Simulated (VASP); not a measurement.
# Si7Se16 (a cell with a defect) (V_Si) in VASP: single point with HSE06

Aim: the single point of Si7Se16 (a cell with a defect) (V_Si) with HSE06.

Program: VASP 6.6.1. These are calculated values, not measurements. Logs are shortened: lines on timing, memory, paths and dates and some standing lists are left out, and cuts for length are marked.

## (1) The cell of the first run

The cell holds a defect, 23 atoms: a = 12.654 Å, b = 8.948 Å, c = 13.029 Å, α = 67.38°, β = 40.74°, γ = 71.88°.

## (2) Single point, HSE06

File POSCAR:

```
Si7Se16
1.0
    0.0000000000     11.1766332575      5.9340228755
    6.6967438576      0.0000000000      5.9340228755
    6.6967438576     11.1766332575      0.0000000000
Si Se
7 16
Direct
    0.1657832166      0.1580103743      0.3387121685
    0.6709925747      0.6587990340      0.8291901119
    0.8201408709      0.8683502740      0.1482113810
    0.0467977066      0.0680753381      1.0322732096
    0.4172358956      0.4046347422      0.0889962822
    0.6064411495      0.6154921798      0.3050259378
    0.9141247134      0.9094603283      0.5869123035
    0.2037644899      0.3730511014      0.3642946542
    0.4041927256      0.4674696808      0.5538643090
    0.6980974688      0.8704192340      0.8647151734
    0.8093294416     -0.0254533783      0.2912141442
    0.0283503123      1.0127698981      0.8889783814
    0.3859485066      0.1886621607      0.0620053702
    0.5131363857      0.4488043555      0.2963321214
    0.8860544973      0.6934934004      0.5542497758
    0.1493100836      0.2918304501      0.9680023760
    0.4246484776      0.6467483432     -0.0701019284
    0.5804435936      0.8908780816      0.2315392438
    0.9209131785      0.1560424561      0.4346840550
    0.1548963349      0.9143193788      0.4966163504
    0.2831329827      0.0151414176      0.9553233427
    0.6712986474      0.4095227273      0.9766321241
    0.8639285768      0.5914155608      0.1862424637
```

File INCAR.step1:

```
PREC = Accurate
ENCUT = 520
EDIFF = 1E-5
ISMEAR = -1
SIGMA = 0.01
LREAL = Auto
LASPH = True
NELM = 60
ALGO = Normal
ISIF = 2
LWAVE = True
LCHARG = False
GGA = PE
NBANDS = 79
LUSENCCL = False
```

File INCAR.step2:

```
PREC = Accurate
ENCUT = 520
EDIFF = 1E-6
ISMEAR = -1
SIGMA = 0.01
LREAL = Auto
LASPH = True
NELM = 60
ALGO = Normal
ISIF = 2
LWAVE = False
LCHARG = False
GGA = PE
LHFCALC = True
HFSCREEN = 0.2079
PRECFOCK = Fast
ISTART = 1
NBANDS = 79
LUSENCCL = False
```

File KPOINTS:

```
Automatic mesh
0
Gamma
  1 1 1
```

Potentials or basis: VASP PAW PBE potentials, release 64 (Si, Se).

Launch:

```sh
$ cat potpaw_PBE.64/Si/POTCAR potpaw_PBE.64/Se/POTCAR > POTCAR
$ cp INCAR.step1 INCAR
$ mpirun -np 1 vasp_gam > vasp.out
$ cp INCAR.step2 INCAR
$ mpirun -np 1 vasp_gam > vasp.out
```

OUTCAR:

```text
PREC = Accurate
   ENCUT = 520
   EDIFF = 1E-6
   ISMEAR = -1
   LREAL = Auto
   LASPH = True
   NELM = 60
   ISIF = 2
   GGA = PE
   LHFCALC = True
   HFSCREEN = 0.2079
   PRECFOCK = Fast
   ISTART = 1

 ion  position               nearest neighbor table
   1  0.166  0.158  0.339-  19 2.30  20 2.30  13 2.31   8 2.31   5 2.96   7 2.97
   2  0.671  0.659  0.829-  15 2.29  10 2.29  17 2.31  22 2.32   7 2.93   5 3.02
   3  0.820  0.868  0.148-  18 2.28  11 2.30  12 2.30  23 2.30   4 2.87   6 2.91
   4  0.047  0.068  0.032-  16 2.25  21 2.26  11 2.27  12 2.29   3 2.87
   5  0.417  0.405  0.089-  13 2.29   8 2.29  17 2.32  22 2.32   1 2.96   2 3.02
   6  0.606  0.615  0.305-   9 2.25  14 2.25  23 2.29  18 2.29   3 2.91
   7  0.914  0.909  0.587-  20 2.30  19 2.30  10 2.31  15 2.31   2 2.93   1 2.97
   8  0.204  0.373  0.364-   5 2.29   1 2.31
   9  0.404  0.467  0.554-   6 2.25  14 2.54
  10  0.698  0.870  0.865-   2 2.29   7 2.31
  11  0.809  0.975  0.291-   4 2.27   3 2.30
  12  0.028  0.013  0.889-   4 2.29   3 2.30
  13  0.386  0.189  0.062-   5 2.29   1 2.31
[... 8 lines left out ...]
  22  0.671  0.410  0.977-   2 2.32   5 2.32
  23  0.864  0.591  0.186-   6 2.29   3 2.30

  LATTYP: Found a face centered orthorhombic cell.
 ALAT       =    11.8680457510
 B/A-ratio  =     1.1285335426
 C/A-ratio  =     1.8834833454

  Lattice vectors:

 A1 = (   6.6967438576,  11.1766332575,   0.0000000000)
 A2 = (   0.0000000000,  11.1766332575,   5.9340228755)
 A3 = (   6.6967438576,   0.0000000000,   5.9340228755)

Analysis of symmetry for initial positions (statically):
=====================================================================
 Subroutine PRICEL returns:
 Original cell was already a primitive cell.

 Routine SETGRP: Setting up the symmetry group for a
 face centered orthorhombic supercell.

 Subroutine GETGRP returns: Found  1 space group operations
 (whereof  1 operations were pure point group operations)
 out of a pool of  8 trial point group operations.

The static configuration has the point symmetry C_1 .

Analysis of symmetry for dynamics (positions and initial velocities):
=====================================================================
 Subroutine PRICEL returns:
 Original cell was already a primitive cell.

[... 133 lines left out ...]
   POTIM  = 0.5000    time-step for ionic-motion
   TEBEG  =    0.0;   TEEND  =   0.0 temperature during run
   PSTRESS=    0.0 pullay stress
   NELECT =     124.0000    total number of electrons
   NUPDOWN=      -1.0000    fix difference up-down
   EMIN   =  10.00;   EMAX   =-10.00  energy-range for DOS
   EFERMI =   0.00;   METHOD = LEGACY
   ISMEAR =    -1;   SIGMA  =   0.01  broadening in eV -4-tet -1-fermi 0-gaus
   EFERMI_NEDOS =   21; number of points for ismear=-14 and -15
   IALGO  =     38    algorithm
   IMIX   =      1    mixing-type and parameters
     AMIX     =   0.40;   BMIX     =  1.00
     AMIX_MAG =   1.60;   BMIX_MAG =  1.00
  volume/ion in A,a.u.               =      38.62       260.63
  Fermi-wavevector in a.u.,A,eV,Ry     =   0.849241  1.604832  9.812653  0.721210
  Thomas-Fermi vector in A             =   1.965030
   LORBIT       =      0    0 simple, 1 ext, 2 COOP (PROOUT), +10 PAW based schemes
   GGA     = PE    functional components
   LHFCALC =     T    Hartree Fock is set to
   PRECFOCK=fast      Normal, Fast or Accurate (Low or Medium for compatibility)
   ENCUT4O =  -1.0   cutoff for four orbital integrals eV
   NKREDX  =     1    reduce k-point grid by
   NKREDY  =     1    reduce k-point grid by
   NKREDZ  =     1    reduce k-point grid by
   AEXX    =    0.2500 exact exchange contribution
   HFSCREEN=    0.2079 screening length (either q_TF or 0.3 A-1)
   HFSCREENC=   0.2079 screening length for correlation (either q_TF or 0.3 A-1)
   ENCUTFOCK=  -1.0 apply spherical cutoff to Coloumb kernel
   IVDW    =     0    specifies the selected vdW correction
   LEPSILON=     F    determine dielectric tensor
   LRPA    =     F    only Hartree local field effects (RPA)
 non-spin polarized calculation
  energy-cutoff  :      520.00
  volume of cell :      888.29
 maximum number of plane-waves:     11968
 NGX is ok and might be reduce to    96
  NGX = 48; NGY = 36; NGZ = 50

 number of electron     123.9999996 magnetization

 Free energy of the ion-electron system (eV)
  ---------------------------------------------------
  ext. energy  EPLUGINS =         0.00000000
  ---------------------------------------------------
  free energy    TOTEN  =      -124.15801188 eV

  energy without entropy =     -124.15801188  energy(sigma->0) =     -124.15801188

 E-fermi :  -0.2492     XC(G=0):  -5.6372

 val. band max:       -0.5176464981   @ k =   0.0000   0.0000   0.0000
 cond. band min:       2.1847632937   @ k =   0.0000   0.0000   0.0000
 fundamental gap:      2.7024097918
 Fermi energy:        -0.2492159315

 k-point     1 :       0.0000    0.0000    0.0000
  band No.  band energies     occupation
      1     -16.3994      2.00000
      2     -16.2193      2.00000
      3     -15.8427      2.00000
      4     -15.6321      2.00000
      5     -15.5982      2.00000
      6     -15.3627      2.00000
[... 66 lines left out ...]
     73       4.0155      0.00000
     74       4.0453      0.00000
 [bands above 74 left out]

------------------------ aborting loop because EDIFF is reached ----------------------------------------

  FORCE on cell =-STRESS in cart. coord.  units (eV):
  Direction    XX          YY          ZZ          XY          YZ          ZX
  --------------------------------------------------------------------------------------
  -------------------------------------------------------------------------------------
  Total       -4.3565050     -4.4856890     -6.7881061      0.7601892      0.7853785      0.4197763
  in kB       -7.8576901     -8.0906953    -12.2434921      1.3711291      1.4165622      0.7571372
  external PRESSURE =      -9.3972925 kB  Pullay stress =       0.0000000 kB

 VOLUME and BASIS-vectors are now :
 -----------------------------------------------------------------------------
  energy-cutoff  :      520.00
  volume of cell :      888.29
      direct lattice vectors                 reciprocal lattice vectors
     0.000000000 11.176633258  5.934022876    -0.074663151  0.044736191  0.084259871
     6.696743858  0.000000000  5.934022876     0.074663151 -0.044736191  0.084259871
     6.696743858 11.176633258  0.000000000     0.074663151  0.044736191 -0.084259871

 POSITION                                       TOTAL-FORCE (eV/Angst)
 -----------------------------------------------------------------------------------
      3.32642      5.63856      1.92140        -0.010283      0.009665      0.020043
      9.96468     16.76699      7.89101        -0.017007      0.004107     -0.063473
      6.80765     10.82292     10.01955         0.009219      0.001668     -0.000461
      0.67201      0.88375      0.68166         0.021147      0.109142      0.135162
      3.30572      5.65797      4.87700        -0.049729     -0.022601      0.043310
      6.16447     10.18713      7.25098        -0.019681     -0.033831     -0.116155
[... 15 lines left out ...]
      9.28272     18.41832      6.41362         0.180063     -0.489328      0.003585
      5.20778     11.73738      8.63605         0.367746     -0.370942     -0.019978
 -----------------------------------------------------------------------------------
    total drift:                                0.026166      0.004557     -0.002621

  FREE ENERGIE OF THE ION-ELECTRON SYSTEM (eV)
  ---------------------------------------------------
  free  energy   TOTEN  =      -124.1580118845 eV

  energy  without entropy=     -124.1580118845  energy(sigma->0) =     -124.15801188
```

OSZICAR.step1:

```text
N       E                     dE             d eps       ncg     rms          rms(c)
DAV:   1     0.103414041419E+04    0.10341E+04   -0.51756E+04   158   0.132E+03
DAV:   2     0.333192590733E+02   -0.10008E+04   -0.96272E+03   244   0.227E+02
DAV:   3    -0.988514125612E+02   -0.13217E+03   -0.13098E+03   196   0.898E+01
DAV:   4    -0.103278589678E+03   -0.44272E+01   -0.44092E+01   196   0.187E+01
DAV:   5    -0.103387437060E+03   -0.10885E+00   -0.10871E+00   204   0.293E+00    0.187E+01
DAV:   6    -0.101846534726E+03    0.15409E+01   -0.17355E+00   196   0.326E+00    0.108E+01
DAV:   7    -0.101390614873E+03    0.45592E+00   -0.21280E+00   188   0.360E+00    0.151E+00
DAV:   8    -0.101397801428E+03   -0.71866E-02   -0.20105E-01   196   0.129E+00    0.808E-01
DAV:   9    -0.101400477309E+03   -0.26759E-02   -0.11582E-02   196   0.330E-01    0.348E-01
DAV:  10    -0.101401514256E+03   -0.10369E-02   -0.31748E-03   188   0.174E-01    0.113E-01
DAV:  11    -0.101401705554E+03   -0.19130E-03   -0.75414E-04   196   0.948E-02    0.581E-02
DAV:  12    -0.101401708398E+03   -0.28435E-05   -0.17115E-04   196   0.414E-02    0.263E-02
DAV:  13    -0.101401693698E+03    0.14700E-04   -0.61002E-05   188   0.329E-02    0.122E-02
DAV:  14    -0.101401693111E+03    0.58698E-06   -0.14699E-05   140   0.116E-02
   1 F= -.10140169E+03 E0= -.10140169E+03  d E =-.234560E-11
```

Wall time 3.3 min (1 × NVIDIA H100 80GB with 1 thread of AMD EPYC 7R13 (Zen 3), shared host); peak memory 1.7 GiB.

Results:

| Property | Result |
| --- | --- |
| Free energy | -124.1580 eV |
| Pressure | -0.9 GPa |
| Largest force | 0.656 eV/Å |
| Band gap on the k mesh | 2.70 eV |

Forces in eV/Å, atoms in the order of the input:
```
Si  -0.010  0.010  0.020
Si  -0.017  0.004 -0.063
Si   0.009  0.002  0.000
Si   0.021  0.109  0.135
Si  -0.050 -0.023  0.043
Si  -0.020 -0.034 -0.116
Si  -0.006  0.012  0.002
Se  -0.456 -0.224 -0.028
Se  -0.373 -0.330  0.394
Se  -0.459 -0.215  0.020
Se  -0.398 -0.252  0.194
Se   0.299  0.347 -0.219
Se   0.475  0.202 -0.011
Se   0.456  0.451  0.138
Se   0.476  0.201  0.006
Se  -0.442  0.129 -0.417
Se  -0.165  0.507 -0.011
Se  -0.285  0.406 -0.050
Se  -0.166  0.470 -0.007
Se   0.153 -0.470  0.001
Se   0.409 -0.442 -0.012
Se   0.180 -0.489  0.004
Se   0.368 -0.371 -0.020
```

Stress tensor (GPa, compression positive):
```
-0.79  0.14  0.08
 0.14 -0.81  0.14
 0.08  0.14 -1.22
```

Caveat: the k points lie up to 0.76 Å⁻¹ apart; the PAW data sets were made with another functional, which shifts forces and pressure a little.
